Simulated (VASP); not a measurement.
# BW2 (I4/mcm) in VASP: notebook, part 2 of 2

VASP 6.6.1. Earlier steps stand in the parts before.

## (3) Single point, r2SCAN (volume scaled by 0.88, then relaxed in part)

The input, POSCAR:

```
BW2
1.0
   -2.6621841417      2.6621841417      2.2839381101
    2.6621841417     -2.6621841417      2.2839381101
    2.6621841417      2.6621841417     -2.2839381101
B W
2 4
Direct
    0.2500000000      0.2500000000      0.0000000000
    0.7500000000      0.7500000000      0.0000000000
    0.6692130216      0.1692130216      0.8384260432
    0.1692130216      0.3307869784      0.5000000000
    0.3307869784      0.8307869784      0.1615739568
    0.8307869784      0.6692130216      0.5000000000
```

The input, INCAR.step1:

```
SYSTEM = BW2
ALGO = Normal
EDIFF = 1E-4
ENCUT = 520
GGA = PE
ISMEAR = 0
LASPH = .TRUE.
LCHARG = .FALSE.
LREAL = .FALSE.
LWAVE = .TRUE.
NBANDS = 40
NELM = 100
PREC = Accurate
SIGMA = 0.1
```

The input, INCAR.step2:

```
SYSTEM = BW2
ALGO = Normal
EDIFF = 1E-6
ENCUT = 520
ISIF = 2
ISMEAR = 0
ISTART = 1
LASPH = .TRUE.
LCHARG = .TRUE.
LELF = .TRUE.
LMIXTAU = .TRUE.
LREAL = .FALSE.
LVHAR = .TRUE.
LWAVE = .FALSE.
METAGGA = R2SCAN
NBANDS = 40
NELM = 100
PREC = Accurate
SIGMA = 0.1
```

The input, KPOINTS:

```
k-points
0
G
  10 10 10
  0 0 0
```

Potentials or basis: VASP PAW PBE potentials, release 64 (B, W_sv).

Command:

```console
$ cat potpaw_PBE.64/B/POTCAR potpaw_PBE.64/W_sv/POTCAR > POTCAR
$ cp INCAR.step1 INCAR
$ mpirun -np 1 vasp_std > vasp.out
$ cp INCAR.step2 INCAR
$ mpirun -np 1 vasp_std > vasp.out
```

OUTCAR:

```text
SYSTEM = BW2
   EDIFF = 1E-6
   ENCUT = 520
   ISIF = 2
   ISMEAR = 0
   ISTART = 1
   LASPH = .TRUE.
   LREAL = .FALSE.
   METAGGA = R2SCAN
   NELM = 100
   PREC = Accurate

 ion  position               nearest neighbor table
   1  0.250  0.250  0.000-   5 2.28   3 2.28   5 2.28   3 2.28   6 2.28   4 2.28   6 2.28   4 2.28

   2  0.750  0.750  0.000-   5 2.28   3 2.28   5 2.28   3 2.28   6 2.28   6 2.28   4 2.28   4 2.28

   3  0.669  0.169  0.838-   1 2.28   2 2.28   1 2.28   2 2.28   5 2.55   5 2.59   5 2.59   4 2.80
                             6 2.80   6 2.80   4 2.80   6 2.91   4 2.91   4 2.91   6 2.91
   4  0.169  0.331  0.500-   2 2.28   1 2.28   1 2.28   2 2.28   6 2.55   6 2.59   6 2.59   5 2.80
                             5 2.80   3 2.80   3 2.80   3 2.91   5 2.91   3 2.91   5 2.91
   5  0.331  0.831  0.162-   1 2.28   2 2.28   1 2.28   2 2.28   3 2.55   3 2.59   3 2.59   4 2.80
                             6 2.80   6 2.80   4 2.80   4 2.91   6 2.91   6 2.91   4 2.91
   6  0.831  0.669  0.500-   1 2.28   2 2.28   2 2.28   1 2.28   4 2.55   4 2.59   4 2.59   3 2.80
                             5 2.80   5 2.80   3 2.80   5 2.91   3 2.91   3 2.91   5 2.91

  LATTYP: Found a body centered tetragonal cell.
 ALAT       =     5.3243682834
 C/A-ratio  =     0.8579189074

  Lattice vectors:

 A1 = (  -2.6621841417,   2.6621841417,   2.2839381101)
 A2 = (   2.6621841417,  -2.6621841417,   2.2839381101)
 A3 = (   2.6621841417,   2.6621841417,  -2.2839381101)

Analysis of symmetry for initial positions (statically):
=====================================================================
 Subroutine PRICEL returns:
 Original cell was already a primitive cell.

 Routine SETGRP: Setting up the symmetry group for a
 body centered tetragonal supercell.

 Subroutine GETGRP returns: Found 16 space group operations
 (whereof  8 operations were pure point group operations)
 out of a pool of 16 trial point group operations.

The static configuration has the point symmetry C_4h.
 The point group associated with its full space group is D_4h.

Analysis of symmetry for dynamics (positions and initial velocities):
=====================================================================
 Subroutine PRICEL returns:
 Original cell was already a primitive cell.

 Routine SETGRP: Setting up the symmetry group for a
 body centered tetragonal supercell.

 Subroutine GETGRP returns: Found 16 space group operations
 (whereof  8 operations were pure point group operations)
 out of a pool of 16 trial point group operations.

The dynamic configuration has the point symmetry C_4h.
 The point group associated with its full space group is D_4h.

 Subroutine INISYM returns: Found 16 space group operations
 (whereof  8 operations are pure point group operations),
 and found     1 'primitive' translations

----------------------------------------------------------------------------------------

                                     Primitive cell

  volume of cell :      64.7471

  direct lattice vectors                    reciprocal lattice vectors
    -2.662184142  2.662184142  2.283938110     0.000000000  0.187815708  0.218920118
     2.662184142 -2.662184142  2.283938110     0.187815708  0.000000000  0.218920118
     2.662184142  2.662184142 -2.283938110     0.187815708  0.187815708  0.000000000

  length of vectors
     4.403501118  4.403501118  4.403501118     0.288445416  0.288445416  0.265611522

  position of ions in fractional coordinates (direct lattice)
     0.250000000  0.250000000  0.000000000
     0.750000000  0.750000000  0.000000000
[... 67 lines left out ...]
   k-points           NKPTS =    102   k-points in BZ     NKDIM =    102   number of bands    NBANDS=     40
   number of dos      NEDOS =    301   number of ions     NIONS =      6
   total plane-waves  NPLWV =  46656
   dimension x,y,z NGX =    36 NGY =   36 NGZ =   36
   dimension x,y,z NGXF=    72 NGYF=   72 NGZF=   72
   ions per type =               2   4
   NGX,Y,Z   is equivalent  to a cutoff of  13.59, 13.59, 13.59 a.u.
   NGXF,Y,Z  is equivalent  to a cutoff of  27.18, 27.18, 27.18 a.u.
 SYSTEM =  BW2
   PREC   = accura    normal or accurate (medium, high low for compatibility)
   ISTART =      1    job   : 0-new  1-cont  2-samecut
   ICHARG =      0    charge: 1-file 2-atom 10-const
   ISPIN  =      1    spin polarized calculation?
   LNONCOLLINEAR =      F non collinear calculations
   LSORBIT =      F    spin-orbit coupling
   LASPH  =      T    aspherical Exc in radial PAW
   ENCUT  =  520.0 eV  38.22 Ry    6.18 a.u.   8.19  8.19  8.19*2*pi/ulx,y,z
   NELM   =    100;   NELMIN=  2; NELMDL=  0     # of ELM steps
   EDIFF  = 0.1E-05   stopping-criterion for ELM
   LREAL  =      F    real-space projection
   EDIFFG = 0.1E-04   stopping-criterion for IOM
   NSW    =      0    number of steps for IOM
   IBRION =     -1    ionic relax: 0-MD 1-quasi-New 2-CG
   NFREE  =      0    steps in history (QN), initial steepest desc. (CG)
   ISIF   =      2    stress and relaxation
   ISYM   =      2    0-nonsym 1-usesym 2-fastsym
   POTIM  = 0.5000    time-step for ionic-motion
   TEBEG  =    0.0;   TEEND  =   0.0 temperature during run
   PSTRESS=    0.0 pullay stress
   NELECT =      62.0000    total number of electrons
   NUPDOWN=      -1.0000    fix difference up-down
   EMIN   =  10.00;   EMAX   =-10.00  energy-range for DOS
   EFERMI =   0.00;   METHOD = LEGACY
   ISMEAR =     0;   SIGMA  =   0.10  broadening in eV -4-tet -1-fermi 0-gaus
   EFERMI_NEDOS =   21; number of points for ismear=-14 and -15
   IALGO  =     38    algorithm
   IMIX   =      4    mixing-type and parameters
     AMIX     =   0.40;   BMIX     =  1.00
     AMIX_MAG =   1.60;   BMIX_MAG =  1.00
  volume/ion in A,a.u.               =      10.79        72.82
  Fermi-wavevector in a.u.,A,eV,Ry     =   1.613610  3.049281 35.425993  2.603737
  Thomas-Fermi vector in A             =   2.708652
   LORBIT       =      0    0 simple, 1 ext, 2 COOP (PROOUT), +10 PAW based schemes
   METAGGA = R2SCAN    functional components
   LHFCALC =     F    Hartree Fock is set to
   AEXX    =    0.0000 exact exchange contribution
   IVDW    =     0    specifies the selected vdW correction
   LEPSILON=     F    determine dielectric tensor
   LRPA    =     F    only Hartree local field effects (RPA)
 non-spin polarized calculation
 Gauss-broadening in eV      SIGMA  =   0.10
  energy-cutoff  :      520.00
  volume of cell :       64.75
 maximum number of plane-waves:      1762
 NGX is ok and might be reduce to    36
   NGX = 17   NGY = 17   NGZ = 17

 number of electron      62.0000000 magnetization

 Free energy of the ion-electron system (eV)
  ---------------------------------------------------
  ext. energy  EPLUGINS =         0.00000000
  ---------------------------------------------------
  free energy    TOTEN  =      -220.13518208 eV

  energy without entropy =     -220.11953622  energy(sigma->0) =     -220.12735915

 E-fermi :  13.2925     XC(G=0): -15.7807

 val. band max:       13.2922381057   @ k =  -0.1000   0.5000   0.1000
 cond. band min:      13.2972709781   @ k =   0.4000   0.2000   0.1000
 fundamental gap:      0.0050328724
 Fermi energy:        13.2925066000

 k-point     1 :       0.0000    0.0000    0.0000
  band No.  band energies     occupation
      1     -62.6941      2.00000
      2     -62.5195      2.00000
      3     -62.3909      2.00000
      4     -62.3909      2.00000
      5     -26.9728      2.00000
      6     -26.8226      2.00000
[... 1021 lines left out ...]
     39      18.0514      0.00000
     40      18.6415      0.00000

 [... further k-points ...]

------------------------ aborting loop because EDIFF is reached ----------------------------------------

  FORCE on cell =-STRESS in cart. coord.  units (eV):
  Direction    XX          YY          ZZ          XY          YZ          ZX
  --------------------------------------------------------------------------------------
  -------------------------------------------------------------------------------------
  Total       24.0225811     24.0225811     24.0186468      0.0000000      0.0000000      0.0000000
  in kB      594.4423523    594.4423523    594.3449976      0.0000000      0.0000000      0.0000000
  external PRESSURE =     594.4099007 kB  Pullay stress =       0.0000000 kB

 VOLUME and BASIS-vectors are now :
 -----------------------------------------------------------------------------
  energy-cutoff  :      520.00
  volume of cell :       64.75
      direct lattice vectors                 reciprocal lattice vectors
    -2.662184142  2.662184142  2.283938110     0.000000000  0.187815708  0.218920118
     2.662184142 -2.662184142  2.283938110     0.187815708  0.000000000  0.218920118
     2.662184142  2.662184142 -2.283938110     0.187815708  0.187815708  0.000000000

 POSITION                                       TOTAL-FORCE (eV/Angst)
 -----------------------------------------------------------------------------------
      0.00000      0.00000      1.14197        -0.000000      0.000000      0.000000
      0.00000      0.00000      3.42591        -0.000000      0.000000      0.000000
      0.90095      3.56314      0.00000         0.010638      0.010638      0.000000
      1.76123      0.90095      0.00000        -0.010638      0.010638     -0.000000
      1.76123     -0.90095      2.28394        -0.010638     -0.010638     -0.000000
      0.90095      1.76123      2.28394         0.010638     -0.010638      0.000000
 -----------------------------------------------------------------------------------
    total drift:                               -0.000000     -0.000000      0.000000

  FREE ENERGIE OF THE ION-ELECTRON SYSTEM (eV)
  ---------------------------------------------------
  free  energy   TOTEN  =      -220.1351820808 eV

  energy  without entropy=     -220.1195362235  energy(sigma->0) =     -220.12735915
```

Run time: 6.2 min. Hardware: 1 thread of Intel Xeon 6975P-C (Granite Rapids), shared host; peak memory 0.35 GiB.

Results:

* Free energy: -220.1352 eV
* Pressure: 59.4 GPa
* Largest force: 0.015 eV/Å
* Band gap on the k mesh: zero (band 31 reaches 13.70 eV, above the bottom of band 32 at 12.42 eV)

Forces in eV/Å, atoms in the order of the input:
```
B    0.000  0.000  0.000
B    0.000  0.000  0.000
W    0.011  0.011  0.000
W   -0.011  0.011  0.000
W   -0.011 -0.011  0.000
W    0.011 -0.011  0.000
```

Caveat: the PAW data sets were made with another functional, which shifts forces and pressure a little; spin-orbit coupling is left out, which moves the levels of the heavy elements.
